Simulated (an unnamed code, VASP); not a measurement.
# Cross-check of Si23GeO48 (Ge_Si) between VASP and the unnamed code, part 2 of 2

One calculation is typed for both programs; each brings its own data sets. How far apart do they land? The cell is taken from a series of runs on this material, whose earlier steps may have relaxed, scaled, displaced or heated it; both programs get it as it stands.

VASP 6.6.1 and the unnamed code.

So far: Starting point; the unnamed code: single point, PBE0 form with 40 % exact exchange.

### Step 3. VASP: single point, PBE0 form with 40 % exact exchange

Level of this step: PBE0 form with an exact-exchange share of 0.4; plane waves and PAW (Si, O, Ge_d) (VASP).

The same cell, functional, mesh and smearing now go to VASP, with its own data sets.

Lines of VASP's logs that name or quote its potential files are left out.

The run reads the wave functions of an earlier VASP run, which isn't shown here.

Contents of INCAR:

```
SYSTEM = Si23GeO48
PREC = Accurate
ENCUT = 520
EDIFF = 1E-06
NELM = 100
ISMEAR = -1
SIGMA = 0.01
LREAL = Auto
ALGO = Normal
LHFCALC = .TRUE.
AEXX = 0.4
GGA = PE
LASPH = .TRUE.
NBANDS = 247
PRECFOCK = Fast
LORBIT = 11
LWAVE = .FALSE.
LCHARG = .FALSE.
ISIF = 2
```

Contents of POSCAR:

```
Si23GeO48
1.0
    9.8422041343      0.0000000000      0.0000000000
   -4.9211020672      8.5235988096      0.0000000000
    0.0000000000      0.0000000000     10.8330695259
Si O Ge
23 48 1
Direct
    0.2675967396      0.2672774632      0.9997597563
    0.0002889428      0.2336605259      0.3299030365
    0.2369719675      0.0021036838      0.1674278789
    0.0024037690      0.2366154756      0.8320992208
    0.2339826271      0.9999138076      0.6696249730
    0.2655149290      0.7661736190      0.0009689370
    0.0002687668      0.7361707655      0.3325456030
    0.2349208662      0.5003838349      0.1668833454
    0.2643022040      0.7694059776      0.5010672201
    0.9986496853      0.7316444151      0.8338901542
    0.2346919433      0.5069204637      0.6672439590
    0.7664936307      0.2651940865      0.9985608191
    0.5072922766      0.2343742779      0.3322826006
    0.7320014771      0.9983462199      0.1656394124
    0.7697611379      0.2639480553      0.4984599928
    0.5006893917      0.2345705279      0.8326444930
    0.7364853953      0.9998981633      0.6669805375
    0.7634958818      0.7631754133      0.9997619073
    0.4974881033      0.7353936661      0.3345886015
    0.7371922955      0.4996592134      0.1651066149
    0.7635918708      0.7632389051      0.4997648552
    0.4999604967      0.7368374637      0.8344232811
    0.7357186487      0.4971173326      0.6649373231
    0.1348386462      0.2002769065      0.3807115756
    0.2957725906      0.4286550391      0.0606317699
    0.0709468630      0.3665346272      0.2238546869
    0.2098573363      0.1357095042      0.1065106715
    0.3679703406      0.0739410251      0.2751280980
    0.4462498366      0.2982258417      0.4443833212
    0.1360044168      0.2094992371      0.8930256146
    0.2985838131      0.4458863551      0.5551676069
    0.0742489902      0.3675920939      0.7243819152
    0.2005916273      0.1344502225      0.6187948216
    0.3668302477      0.0705860454      0.7756938754
    0.4289689879      0.2954649409      0.9388702236
    0.1328813635      0.7078503569      0.3940789121
    0.2943061140      0.9281793375      0.0604779123
    0.0746832450      0.8686181304      0.2265342444
    0.2081973373      0.6350859065      0.1078998598
    0.3638751351      0.5725166360      0.2758044093
    0.4254107335      0.7954435499      0.4412921054
    0.1325406127      0.7050594403      0.8951081686
    0.2922560813      0.9331016141      0.5575602201
    0.0730076082      0.8627393647      0.7271115648
    0.2058939484      0.6424436210      0.6117800632
    0.3643427467      0.5757307800      0.7755388172
    0.4280233669      0.7963260262      0.9412674719
    0.6428264007      0.2055771489      0.3877270997
    0.7966505465      0.4277116602      0.0582481367
    0.5760931377      0.3640540467      0.2240088729
    0.7054119750      0.1322457212      0.1044417151
    0.8631253221      0.0726944898      0.2723973792
    0.9334635409      0.2918945226      0.4419855326
    0.6353778684      0.2078461531      0.8916517667
    0.7958023975      0.4250503708      0.5582505267
    0.5728324124      0.3634931072      0.7237017455
    0.7081673376      0.1325031066      0.6054304644
    0.8689093908      0.0743191908      0.7730082726
    0.9284882629      0.2939788979      0.9390349239
    0.6309297184      0.7068560061      0.3940801200
    0.7911969840      0.9245056604      0.0599374814
    0.5703077287      0.8654922949      0.2263620074
    0.7057581409      0.6314923234      0.1063236123
    0.8685366974      0.5741221446      0.2718956758
    0.9249957163      0.7931796098      0.4383838974
    0.6317876639      0.7054031126      0.8932185425
    0.7935242088      0.9246312908      0.5611610328
    0.5744287122      0.8681592261      0.7276163736
    0.7071829517      0.6305529995      0.6054312988
    0.8657886455      0.5699409575      0.7731853662
    0.9248173952      0.7908772521      0.9395692848
    0.2696814442      0.2693251480      0.4997657330
```

Contents of KPOINTS:

```
Automatic mesh
0
Gamma
1 1 1
0 0 0
```

The projector-augmented-wave data sets are Si, O and Ge_d (PBE family, release 64).

Launch:

```console
$ export OMP_NUM_THREADS=3
$ mpirun -np 1 vasp_gam
```

Numbers of over 12 decimals in the logs are rounded to 6 here.

The program printed:

```text
[banner, memory and clock lines left out]
running    1 mpi-ranks, on    1 nodes
[...]
Offloading initialized ...    1 GPUs detected
[...]
LDA part: xc-table for (Slater+PW92), standard interpolation
 found WAVECAR, reading the header
 POSCAR, INCAR and KPOINTS ok, starting setup
[...]
reading WAVECAR
 the WAVECAR file was read successfully
 initial charge from wavefunction
 entering main loop
       N       E                     dE             d eps       ncg     rms          rms(c)
DAV:   1    -0.838255553186E+03   -0.83826E+03   -0.26613E+01   636   0.162E+01    0.253E+01
DAV:   2    -0.838772461598E+03   -0.51691E+00   -0.16254E+00   604   0.279E+00    0.195E+01
DAV:   3    -0.838683596496E+03    0.88865E-01   -0.89944E-02   596   0.754E-01    0.120E+01
DAV:   4    -0.838650837496E+03    0.32759E-01   -0.52848E-02   580   0.463E-01    0.695E+00
[...]
DAV:  10    -0.838641120023E+03    0.17963E-04   -0.17171E-05   580   0.110E-02    0.229E-01
DAV:  11    -0.838641117689E+03    0.23339E-05   -0.68286E-06   540   0.671E-03    0.129E-01
DAV:  12    -0.838641118439E+03   -0.75043E-06   -0.18748E-06   388   0.439E-03
   1 F= -.83864112E+03 E0= -.83864112E+03  d E =-.126831E-14
```

Parts of OUTCAR (step 3):

```text
  Total      -13.3814680    -14.0499419    -13.8180003     -0.5772868     -0.2875535      0.4971063
  in kB      -23.5910594    -24.7695555    -24.3606506     -1.0177364     -0.5069467      0.8763810
  external PRESSURE =     -24.2404218 kB  Pullay stress =       0.0000000 kB

 POSITION                                       TOTAL-FORCE (eV/Angst)
 -----------------------------------------------------------------------------------
      1.31844      2.27817     10.83047         0.009550      0.016813     -0.000965
     -1.14702      1.99163      3.57386         0.014774     -0.042624     -0.020910
      2.32197      0.01793      1.81376        -0.027234     -0.002177     -0.003371
     -1.14075      2.01682      9.01419         0.012850     -0.023644      0.002230
     -2.61777      8.52286      7.25409        -0.043839     -0.008770      0.021123
     -1.15717      6.53056      0.01050         0.011552      0.018269      0.003391
     -3.62013      6.27482      3.60249         0.011750     -0.018807      0.003655
     -0.15030      4.26507      1.80786        -0.029604      0.006279     -0.000917
     -1.18501      6.55811      5.42810         0.013465      0.014664     -0.004529
      6.22842      6.23624      9.03359         0.013418     -0.014608     -0.005976
     -0.18472      4.32079      7.22830        -0.027594      0.019033      0.003784
      6.23894      2.26041     10.81748         0.009674      0.019462     -0.003736
      3.83949      1.99771      3.59964         0.030839     -0.013540     -0.001051
      2.29154      8.50950      1.79438        -0.020579      0.004864      0.005781
[...]
-----------------------------------------------------------------------------------
    total drift:                                0.019199      0.026531     -0.025291

  FREE ENERGIE OF THE ION-ELECTRON SYSTEM (eV)
  ---------------------------------------------------
  free  energy   TOTEN  =      -838.6411184394 eV

  energy  without entropy=     -838.6411184394  energy(sigma->0) =     -838.64111844

[... 3 further parts left out ...]
[key lines of the parts left out:]
E-fermi :  -1.4756
```

The run ends at a pressure of -2.42 GPa, with forces up to 0.34 eV/Å.

### Step 4. Side by side

Known differences besides the potentials themselves: exact exchange at q = 0 is treated differently, which shows on coarse meshes; VASP keeps PBE cores, the unnamed code makes them for the functional; the cutoff is 420 eV in the unnamed code and 520 eV in VASP (PREC = Accurate, projectors in real space); VASP takes a coarser grid for exact exchange (PRECFOCK = Fast). Total energies have different zeros and are not compared.

The two programs side by side:

```
              quantity  unnamed   VASP  difference
gap on the k mesh (eV)  10.025  10.081      -0.057
```

Forces on 7 of the 72 atoms, those with the largest forces and the largest differences (eV/Å; atoms numbered as in POSCAR):

```
atom         unnamed x, y, z            VASP x, y, z
 O24    -0.080, 0.207, 0.174    -0.037, 0.240, 0.232
 O26    0.189, -0.009, 0.103    0.204, -0.013, 0.111
 O29  -0.167, -0.181, -0.114  -0.232, -0.202, -0.093
 O31   -0.074, -0.235, 0.113   -0.058, -0.303, 0.090
 O33    0.220, 0.034, -0.174    0.227, 0.087, -0.229
 O34   -0.102, 0.159, -0.103   -0.116, 0.171, -0.109
 O66    -0.082, 0.163, 0.098    -0.092, 0.184, 0.111
```

The forces differ by 16 meV/Å r.m.s., which is 14.2 % of the r.m.s. force of 0.112 eV/Å (both taken over all components). A gap on the mesh is an upper bound, since the band edges may lie between its points. VASP's last cycles still show a density residual of 1e-02, so its state may not be settled.

### Step 5. Summary of results

```json
{
 "r.m.s. force difference (single point, PBE0 form with 40 % exact exchange)": "16 meV/Å",
 "difference in gap on the k mesh (single point, PBE0 form with 40 % exact exchange)": "-0.057 eV"
}
```

What this shows: The r.m.s. force difference is 16 meV/Å (single point, PBE0 form with 40 % exact exchange), beyond the 12 meV/Å picked in this series as the mark of a large difference. What causes the difference of the single point, PBE0 form with 40 % exact exchange pair stays open here. Such differences can come from data sets, numerical settings and the points named under the comparisons, not from the functional's error against experiment.

[Lines on the potential files, build, host, timing and source positions are cut from VASP's logs without a mark.]

[Logs are printed without paths, hosts, clocks, repeated set-up lines and the standing remarks that a program may print on its own settings, such as how far it seeks lower states.]

[Hosts, paths, dates, database ids (printed as entryN), source tags and the programs' standing remarks are cut or masked in the printed files.]

[VASP runs that did not converge can be left out without a line of their own.]
